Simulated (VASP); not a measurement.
# SrMg (P4mm) in VASP: a series of runs

SrMg is run at these levels: r2SCAN; tasks: single point.

All numbers are computed with VASP 6.6.1; they aren't measurements. Logs are shortened: lines on timing, memory, paths and dates and some standing lists are left out, and cuts for length are marked.

## 1. The cell of the first run

The structure is tetragonal, space group P4mm (No. 99). The conventional cell has a = 3.900 Å, b = 3.900 Å, c = 3.900 Å, α = 90.00°, β = 90.00°, γ = 90.00°. Within 4.2 Å of Sr (site symmetry 4mm) lie 8 Mg at 3.21 to 3.57 Å and 6 Sr at 3.90 Å. Mg (site symmetry 4mm) has 8 Sr at 3.21 to 3.57 Å and 6 Mg at 3.90 Å within 4.2 Å.

## 2. Single point, r2SCAN

Contents of POSCAR:

```
SrMg
1.0
    3.9000000000      0.0000000000      0.0000000000
    0.0000000000      3.9000000000      0.0000000000
    0.0000000000      0.0000000000      3.9000000000
Sr Mg
1 1
Direct
    0.4198717949      0.5000000000      0.5000000000
    0.0000000000      0.0000000000      0.0000000000
```

Contents of INCAR.step1:

```
PREC = Accurate ; ENCUT = 520
ISMEAR = 0 ; SIGMA = 0.15
LREAL = False ; LASPH = True
NELM = 80 ; NBANDS = 13
GGA = PE ; ALGO = Normal
EDIFF = 1E-4 ; LWAVE = True
LCHARG = False
```

Contents of INCAR.step2:

```
PREC = Accurate ; ENCUT = 520
EDIFF = 1E-6 ; ISMEAR = 0
SIGMA = 0.15 ; LREAL = False
LASPH = True ; NELM = 80
ALGO = Normal ; ISIF = 2
LWAVE = False ; LCHARG = False
METAGGA = R2SCAN ; LMIXTAU = True
NBANDS = 13 ; ISTART = 1
```

Contents of KPOINTS:

```
regular mesh
0
Gamma
  12 12 12
```

Potentials or basis: VASP PAW PBE potentials, release 64 (Sr_sv, Mg).

Launch:

```sh
$ cat potpaw_PBE.64/Sr_sv/POTCAR potpaw_PBE.64/Mg/POTCAR > POTCAR
$ cp INCAR.step1 INCAR
$ mpirun -np 1 vasp_std > vasp.out
$ cp INCAR.step2 INCAR
$ mpirun -np 1 vasp_std > vasp.out
```

OUTCAR:

```text
PREC = Accurate
   ENCUT = 520
   EDIFF = 1E-6
   ISMEAR = 0
   LREAL = False
   LASPH = True
   NELM = 80
   ISIF = 2
   METAGGA = R2SCAN
   ISTART = 1

 ion  position               nearest neighbor table
   1  0.420  0.500  0.500-   2 3.21   2 3.21   2 3.21   2 3.21   2 3.57   2 3.57   2 3.57   2 3.57

   2  0.000  0.000  0.000-   1 3.21   1 3.21   1 3.21   1 3.21   1 3.57   1 3.57   1 3.57   1 3.57

  LATTYP: Found a simple cubic cell.
 ALAT       =     3.9000000000

  Lattice vectors:

 A1 = (   3.9000000000,   0.0000000000,   0.0000000000)
 A2 = (   0.0000000000,   3.9000000000,   0.0000000000)
 A3 = (   0.0000000000,   0.0000000000,   3.9000000000)

Analysis of symmetry for initial positions (statically):
=====================================================================
 Subroutine PRICEL returns:
 Original cell was already a primitive cell.

 Routine SETGRP: Setting up the symmetry group for a
 simple cubic supercell.

 Subroutine GETGRP returns: Found  8 space group operations
 (whereof  8 operations were pure point group operations)
 out of a pool of 48 trial point group operations.

The static configuration has the point symmetry C_4v.

Analysis of symmetry for dynamics (positions and initial velocities):
=====================================================================
 Subroutine PRICEL returns:
 Original cell was already a primitive cell.

 Routine SETGRP: Setting up the symmetry group for a
 simple cubic supercell.

 Subroutine GETGRP returns: Found  8 space group operations
 (whereof  8 operations were pure point group operations)
 out of a pool of 48 trial point group operations.

The dynamic configuration has the point symmetry C_4v.

 Subroutine INISYM returns: Found  8 space group operations
 (whereof  8 operations are pure point group operations),
 and found     1 'primitive' translations

----------------------------------------------------------------------------------------

                                     Primitive cell

  volume of cell :      59.3190

  direct lattice vectors                    reciprocal lattice vectors
     3.900000000  0.000000000  0.000000000     0.256410256  0.000000000  0.000000000
     0.000000000  3.900000000  0.000000000     0.000000000  0.256410256  0.000000000
     0.000000000  0.000000000  3.900000000     0.000000000  0.000000000  0.256410256

  length of vectors
[... 91 lines left out ...]
   TEBEG  =    0.0;   TEEND  =   0.0 temperature during run
   PSTRESS=    0.0 pullay stress
   NELECT =      12.0000    total number of electrons
   NUPDOWN=      -1.0000    fix difference up-down
   EMIN   =  10.00;   EMAX   =-10.00  energy-range for DOS
   EFERMI =   0.00;   METHOD = LEGACY
   ISMEAR =     0;   SIGMA  =   0.15  broadening in eV -4-tet -1-fermi 0-gaus
   EFERMI_NEDOS =   21; number of points for ismear=-14 and -15
   IALGO  =     38    algorithm
   IMIX   =      4    mixing-type and parameters
     AMIX     =   0.40;   BMIX     =  1.00
     AMIX_MAG =   1.60;   BMIX_MAG =  1.00
  volume/ion in A,a.u.               =      29.66       200.15
  Fermi-wavevector in a.u.,A,eV,Ry     =   0.961031  1.816085 12.566071  0.923580
  Thomas-Fermi vector in A             =   2.090367
   LORBIT       =      0    0 simple, 1 ext, 2 COOP (PROOUT), +10 PAW based schemes
   METAGGA = R2SCAN    functional components
   LHFCALC =     F    Hartree Fock is set to
   AEXX    =    0.0000 exact exchange contribution
   IVDW    =     0    specifies the selected vdW correction
   LEPSILON=     F    determine dielectric tensor
   LRPA    =     F    only Hartree local field effects (RPA)
 non-spin polarized calculation
 Gauss-broadening in eV      SIGMA  =   0.15
  energy-cutoff  :      520.00
  volume of cell :       59.32
 maximum number of plane-waves:      1628
 NGX is ok and might be reduce to    30
   NGX = 15   NGY = 15   NGZ = 15

 number of electron      12.0000000 magnetization

 Free energy of the ion-electron system (eV)
  ---------------------------------------------------
  ext. energy  EPLUGINS =         0.00000000
  ---------------------------------------------------
  free energy    TOTEN  =       -18.92677052 eV

  energy without entropy =      -18.91031848  energy(sigma->0) =      -18.91854450

 E-fermi :   2.7718     XC(G=0):  -9.1321

 val. band max:        2.7552757362   @ k =   0.5000   0.5000   0.0833
 cond. band min:       2.7894008490   @ k =   0.5000   0.5000   0.0000
 fundamental gap:      0.0341251128
 Fermi energy:         2.7717878943

 k-point     1 :       0.0000    0.0000    0.0000
  band No.  band energies     occupation
      1     -34.1527      2.00000
      2     -15.4959      2.00000
      3     -15.4959      2.00000
      4     -15.4921      2.00000
      5      -2.7172      2.00000
      6       3.5660      0.00000
      7       3.5744      0.00000
      8       7.4234      0.00000
      9       7.4234      0.00000
     10       7.6726      0.00000
     11       8.2887      0.00000
     12       8.5071      0.00000
     13       8.5071      0.00000
[... 354 lines left out ...]
  band No.  band energies     occupation
      1     -34.1379      2.00000
      2     -15.7260      2.00000
      3     -15.4897      2.00000
      4     -15.4720      2.00000
      5      -1.2732      2.00000
      6       1.9078      2.00000
      7       4.2737      0.00000
      8       5.5972      0.00000
      9       5.6995      0.00000
     10       8.2910      0.00000
     11       8.3383      0.00000
     12       9.4716      0.00000
     13      10.2820      0.00000

 [... further k-points ...]

------------------------ aborting loop because EDIFF is reached ----------------------------------------

  FORCE on cell =-STRESS in cart. coord.  units (eV):
  Direction    XX          YY          ZZ          XY          YZ          ZX
  --------------------------------------------------------------------------------------
  -------------------------------------------------------------------------------------
  Total        2.3160832      2.9238909      2.9238909      0.0000000      0.0000000      0.0000000
  in kB       62.5562791     78.9728694     78.9728694      0.0000000      0.0000000      0.0000000
  external PRESSURE =      73.5006726 kB  Pullay stress =       0.0000000 kB

 VOLUME and BASIS-vectors are now :
 -----------------------------------------------------------------------------
  energy-cutoff  :      520.00
  volume of cell :       59.32
      direct lattice vectors                 reciprocal lattice vectors
     3.900000000  0.000000000  0.000000000     0.256410256  0.000000000  0.000000000
     0.000000000  3.900000000  0.000000000     0.000000000  0.256410256  0.000000000
     0.000000000  0.000000000  3.900000000     0.000000000  0.000000000  0.256410256

 POSITION                                       TOTAL-FORCE (eV/Angst)
 -----------------------------------------------------------------------------------
      1.63750      1.95000      1.95000         1.072949      0.000000      0.000000
      0.00000      0.00000      0.00000        -1.072949     -0.000000     -0.000000
 -----------------------------------------------------------------------------------
    total drift:                               -0.000514     -0.000000      0.000000

  FREE ENERGIE OF THE ION-ELECTRON SYSTEM (eV)
  ---------------------------------------------------
  free  energy   TOTEN  =       -18.9267705167 eV

  energy  without entropy=      -18.9103184819  energy(sigma->0) =      -18.91854450
```

OUTCAR.step1:

```text
PREC = Accurate
   ENCUT = 520
   ISMEAR = 0
   LREAL = False
   LASPH = True
[... 607 lines left out ...]
      1.63750      1.95000      1.95000         0.993980     -0.000000     -0.000000
      0.00000      0.00000      0.00000        -0.993980      0.000000      0.000000
 -----------------------------------------------------------------------------------
    total drift:                               -0.001719     -0.000000      0.000000

  FREE ENERGIE OF THE ION-ELECTRON SYSTEM (eV)
  ---------------------------------------------------
  free  energy   TOTEN  =        -2.8747093942 eV

  energy  without entropy=       -2.8574603406  energy(sigma->0) =       -2.86608487
```

OSZICAR.step1:

```text
N       E                     dE             d eps       ncg     rms          rms(c)
DAV:   1     0.452556271588E+02    0.45256E+02   -0.57275E+03  5160   0.772E+02
DAV:   2    -0.173861936321E+00   -0.45429E+02   -0.44239E+02  6602   0.163E+02
DAV:   3    -0.279769456554E+01   -0.26238E+01   -0.26064E+01  8516   0.300E+01
DAV:   4    -0.289967687106E+01   -0.10198E+00   -0.10193E+00  6356   0.421E+00
DAV:   5    -0.290188628494E+01   -0.22094E-02   -0.22093E-02  7644   0.529E-01    0.184E+01
DAV:   6    -0.288300700432E+01    0.18879E-01   -0.16951E-02  5926   0.104E+00    0.104E+01
DAV:   7    -0.287490757786E+01    0.80994E-02   -0.26247E-02  5981   0.131E+00    0.370E-01
DAV:   8    -0.287468899299E+01    0.21858E-03   -0.20157E-03  7953   0.272E-01    0.798E-02
DAV:   9    -0.287470939417E+01   -0.20401E-04   -0.26633E-05  4268   0.419E-02
   1 F= -.28747094E+01 E0= -.28660849E+01  d E =-.172491E-01
```

Run time: 2.7 min. Hardware: 1 thread of Intel Xeon 6975P-C (Granite Rapids), shared host; peak memory 0.31 GiB.

Results:

```
Free energy            : -18.9268 eV
Pressure               : 7.4 GPa
Largest force          : 1.073 eV/Å
Band gap on the k mesh : zero (bands 6 and 7 overlap by 1.63 eV)
```

Forces in eV/Å, atoms in the order of the input:
```
Sr   1.073  0.000  0.000
Mg  -1.073  0.000  0.000
```

Levels at points of the mesh, in eV from the Fermi level:
```
           k point  band 2  band 3  band 4  band 5  band 6  band 7  band 8  band 9  band 10  band 11
(0.00, 0.00, 0.00)  -18.27  -18.27  -18.26   -5.49    0.79    0.80    4.65    4.65     4.90     5.52
(0.50, 0.00, 0.00)  -18.56  -18.24  -18.24   -2.91   -2.39    1.91    2.67    2.67     5.68     5.95
(0.00, 0.50, 0.00)  -18.58  -18.24  -18.23   -2.78   -2.48    1.97    2.56    2.72     5.47     5.98
(0.50, 0.50, 0.00)  -18.52  -18.51  -18.21   -2.44    0.02    0.12    0.78    3.48     3.64     7.23
(0.00, 0.50, 0.50)  -18.52  -18.52  -18.21   -2.50    0.13    0.13    0.75    3.70     3.70     6.89
(0.50, 0.50, 0.50)  -18.48  -18.48  -18.47   -0.95   -0.84   -0.84    1.55    4.12     4.12     4.25
```

Caveat: the cell differs from its parent crystal (all Sr atoms moved +0.312 Å, as atom 1 towards its neighbour atom 1 (Sr) at 3.900 Å); the cell stands under pressure; the PAW data sets were made with another functional, which shifts forces and pressure a little.

## 3. Single point, r2SCAN

Edit POSCAR of step 2 so:

```diff
@@ -8,3 +8,3 @@
 Direct
-    0.4198717949      0.5000000000      0.5000000000
+    0.4519230769      0.5000000000      0.5000000000
     0.0000000000      0.0000000000      0.0000000000
```

Contents of INCAR.step1:

```
SYSTEM = SrMg
ALGO = Normal
EDIFF = 1E-4
ENCUT = 520
GGA = PE
ISMEAR = 0
LASPH = .True.
LCHARG = .False.
LREAL = .False.
LWAVE = .True.
NBANDS = 13
NELM = 60
PREC = Accurate
SIGMA = 0.15
```

Contents of INCAR.step2:

```
SYSTEM = SrMg
ALGO = Normal
EDIFF = 1E-6
ENCUT = 520
ISIF = 2
ISMEAR = 0
ISTART = 1
LASPH = .True.
LCHARG = .False.
LMIXTAU = .True.
LREAL = .False.
LWAVE = .False.
METAGGA = R2SCAN
NBANDS = 13
NELM = 60
PREC = Accurate
SIGMA = 0.15
```

Contents of KPOINTS:

```
k-points
0
Gamma
  12 12 12
  0 0 0
```

Potentials or basis: VASP PAW PBE potentials, release 64 (Sr_sv, Mg).

Launch:

```sh
$ cat potpaw_PBE.64/Sr_sv/POTCAR potpaw_PBE.64/Mg/POTCAR > POTCAR
$ cp INCAR.step1 INCAR
$ mpirun -np 1 vasp_std > vasp.out
$ cp INCAR.step2 INCAR
$ mpirun -np 1 vasp_std > vasp.out
```

OUTCAR:

```text
SYSTEM = SrMg
   EDIFF = 1E-6
   ENCUT = 520
   ISIF = 2
   ISMEAR = 0
   ISTART = 1
   LASPH = .True.
   LREAL = .False.
   METAGGA = R2SCAN
   NELM = 60
   PREC = Accurate

 ion  position               nearest neighbor table
   1  0.452  0.500  0.500-   2 3.27   2 3.27   2 3.27   2 3.27   2 3.49   2 3.49   2 3.49   2 3.49

   2  0.000  0.000  0.000-   1 3.27   1 3.27   1 3.27   1 3.27   1 3.49   1 3.49   1 3.49   1 3.49

  LATTYP: Found a simple cubic cell.
 ALAT       =     3.9000000000

  Lattice vectors:

 A1 = (   3.9000000000,   0.0000000000,   0.0000000000)
 A2 = (   0.0000000000,   3.9000000000,   0.0000000000)
 A3 = (   0.0000000000,   0.0000000000,   3.9000000000)

Analysis of symmetry for initial positions (statically):
=====================================================================
 Subroutine PRICEL returns:
 Original cell was already a primitive cell.

 Routine SETGRP: Setting up the symmetry group for a
 simple cubic supercell.

 Subroutine GETGRP returns: Found  8 space group operations
 (whereof  8 operations were pure point group operations)
 out of a pool of 48 trial point group operations.

The static configuration has the point symmetry C_4v.

Analysis of symmetry for dynamics (positions and initial velocities):
=====================================================================
 Subroutine PRICEL returns:
 Original cell was already a primitive cell.

 Routine SETGRP: Setting up the symmetry group for a
 simple cubic supercell.

 Subroutine GETGRP returns: Found  8 space group operations
 (whereof  8 operations were pure point group operations)
 out of a pool of 48 trial point group operations.

The dynamic configuration has the point symmetry C_4v.

 Subroutine INISYM returns: Found  8 space group operations
 (whereof  8 operations are pure point group operations),
 and found     1 'primitive' translations

----------------------------------------------------------------------------------------

                                     Primitive cell

[... 120 lines left out ...]
   LRPA    =     F    only Hartree local field effects (RPA)
 non-spin polarized calculation
 Gauss-broadening in eV      SIGMA  =   0.15
  energy-cutoff  :      520.00
  volume of cell :       59.32
 maximum number of plane-waves:      1628
 NGX is ok and might be reduce to    30
   NGX = 15   NGY = 15   NGZ = 15

 number of electron      12.0000000 magnetization

 Free energy of the ion-electron system (eV)
  ---------------------------------------------------
  ext. energy  EPLUGINS =         0.00000000
  ---------------------------------------------------
  free energy    TOTEN  =       -19.03521764 eV

  energy without entropy =      -19.01888968  energy(sigma->0) =      -19.02705366

 E-fermi :   2.7742     XC(G=0):  -9.1366

 val. band max:        2.7488341663   @ k =   0.0833   0.2500   0.0833
 cond. band min:       2.7950414145   @ k =   0.5000   0.5000   0.0833
 fundamental gap:      0.0462072482
 Fermi energy:         2.7741871069

 k-point     1 :       0.0000    0.0000    0.0000
  band No.  band energies     occupation
      1     -34.1409      2.00000
      2     -15.4799      2.00000
      3     -15.4799      2.00000
      4     -15.4786      2.00000
      5      -2.7233      2.00000
      6       3.6071      0.00000
      7       3.6089      0.00000
      8       7.4755      0.00000
      9       7.4755      0.00000
     10       7.5719      0.00000
     11       8.3500      0.00000
     12       8.4336      0.00000
     13       8.4336      0.00000
[... 354 lines left out ...]
  band No.  band energies     occupation
      1     -34.1262      2.00000
      2     -15.7080      2.00000
      3     -15.4765      2.00000
      4     -15.4562      2.00000
      5      -1.2824      2.00000
      6       1.9045      2.00000
      7       4.3076      0.00000
      8       5.5715      0.00000
      9       5.7558      0.00000
     10       8.3206      0.00000
     11       8.3996      0.00000
     12       9.5035      0.00000
     13      10.1958      0.00000

 [... further k-points ...]

------------------------ aborting loop because EDIFF is reached ----------------------------------------

  FORCE on cell =-STRESS in cart. coord.  units (eV):
  Direction    XX          YY          ZZ          XY          YZ          ZX
  --------------------------------------------------------------------------------------
  -------------------------------------------------------------------------------------
  Total        2.4072416      2.6263831      2.6263831     -0.0000000      0.0000000      0.0000000
  in kB       65.0184234     70.9373301     70.9373301     -0.0000000      0.0000000      0.0000000
  external PRESSURE =      68.9643612 kB  Pullay stress =       0.0000000 kB

 VOLUME and BASIS-vectors are now :
 -----------------------------------------------------------------------------
  energy-cutoff  :      520.00
  volume of cell :       59.32
      direct lattice vectors                 reciprocal lattice vectors
     3.900000000  0.000000000  0.000000000     0.256410256  0.000000000  0.000000000
     0.000000000  3.900000000  0.000000000     0.000000000  0.256410256  0.000000000
     0.000000000  0.000000000  3.900000000     0.000000000  0.000000000  0.256410256

 POSITION                                       TOTAL-FORCE (eV/Angst)
 -----------------------------------------------------------------------------------
      1.76250      1.95000      1.95000         0.657794      0.000000     -0.000000
      0.00000      0.00000      0.00000        -0.657794      0.000000      0.000000
 -----------------------------------------------------------------------------------
    total drift:                               -0.000394      0.000000      0.000000

  FREE ENERGIE OF THE ION-ELECTRON SYSTEM (eV)
  ---------------------------------------------------
  free  energy   TOTEN  =       -19.0352176413 eV

  energy  without entropy=      -19.0188896780  energy(sigma->0) =      -19.02705366
```

OUTCAR.step1:

```text
SYSTEM = SrMg
   EDIFF = 1E-4
   ENCUT = 520
   GGA = PE
   ISMEAR = 0
   LASPH = .True.
   LREAL = .False.
[... 606 lines left out ...]
      1.76250      1.95000      1.95000         0.608773      0.000000     -0.000000
      0.00000      0.00000      0.00000        -0.608773     -0.000000      0.000000
 -----------------------------------------------------------------------------------
    total drift:                               -0.001042      0.000000      0.000000

  FREE ENERGIE OF THE ION-ELECTRON SYSTEM (eV)
  ---------------------------------------------------
  free  energy   TOTEN  =        -2.9752289621 eV

  energy  without entropy=       -2.9581310631  energy(sigma->0) =       -2.96668001
```

Run time: 2.8 min. Hardware: 1 thread of Intel Xeon 6975P-C (Granite Rapids), shared host; peak memory 0.31 GiB.

Results:

- Free energy: -19.0352 eV
- Pressure: 6.9 GPa
- Largest force: 0.658 eV/Å
- Band gap on the k mesh: zero (bands 6 and 7 overlap by 1.70 eV)

Forces on the atoms (eV/Å):
```
Sr   0.658  0.000  0.000
Mg  -0.658  0.000  0.000
```

Caveat: the cell differs from its parent crystal (all Sr atoms moved +0.188 Å, as atom 1 towards its neighbour atom 1 (Sr) at 3.900 Å); the cell stands under pressure; the PAW data sets were made with another functional, which shifts forces and pressure a little.

(Part 1 of 2 ends here.)
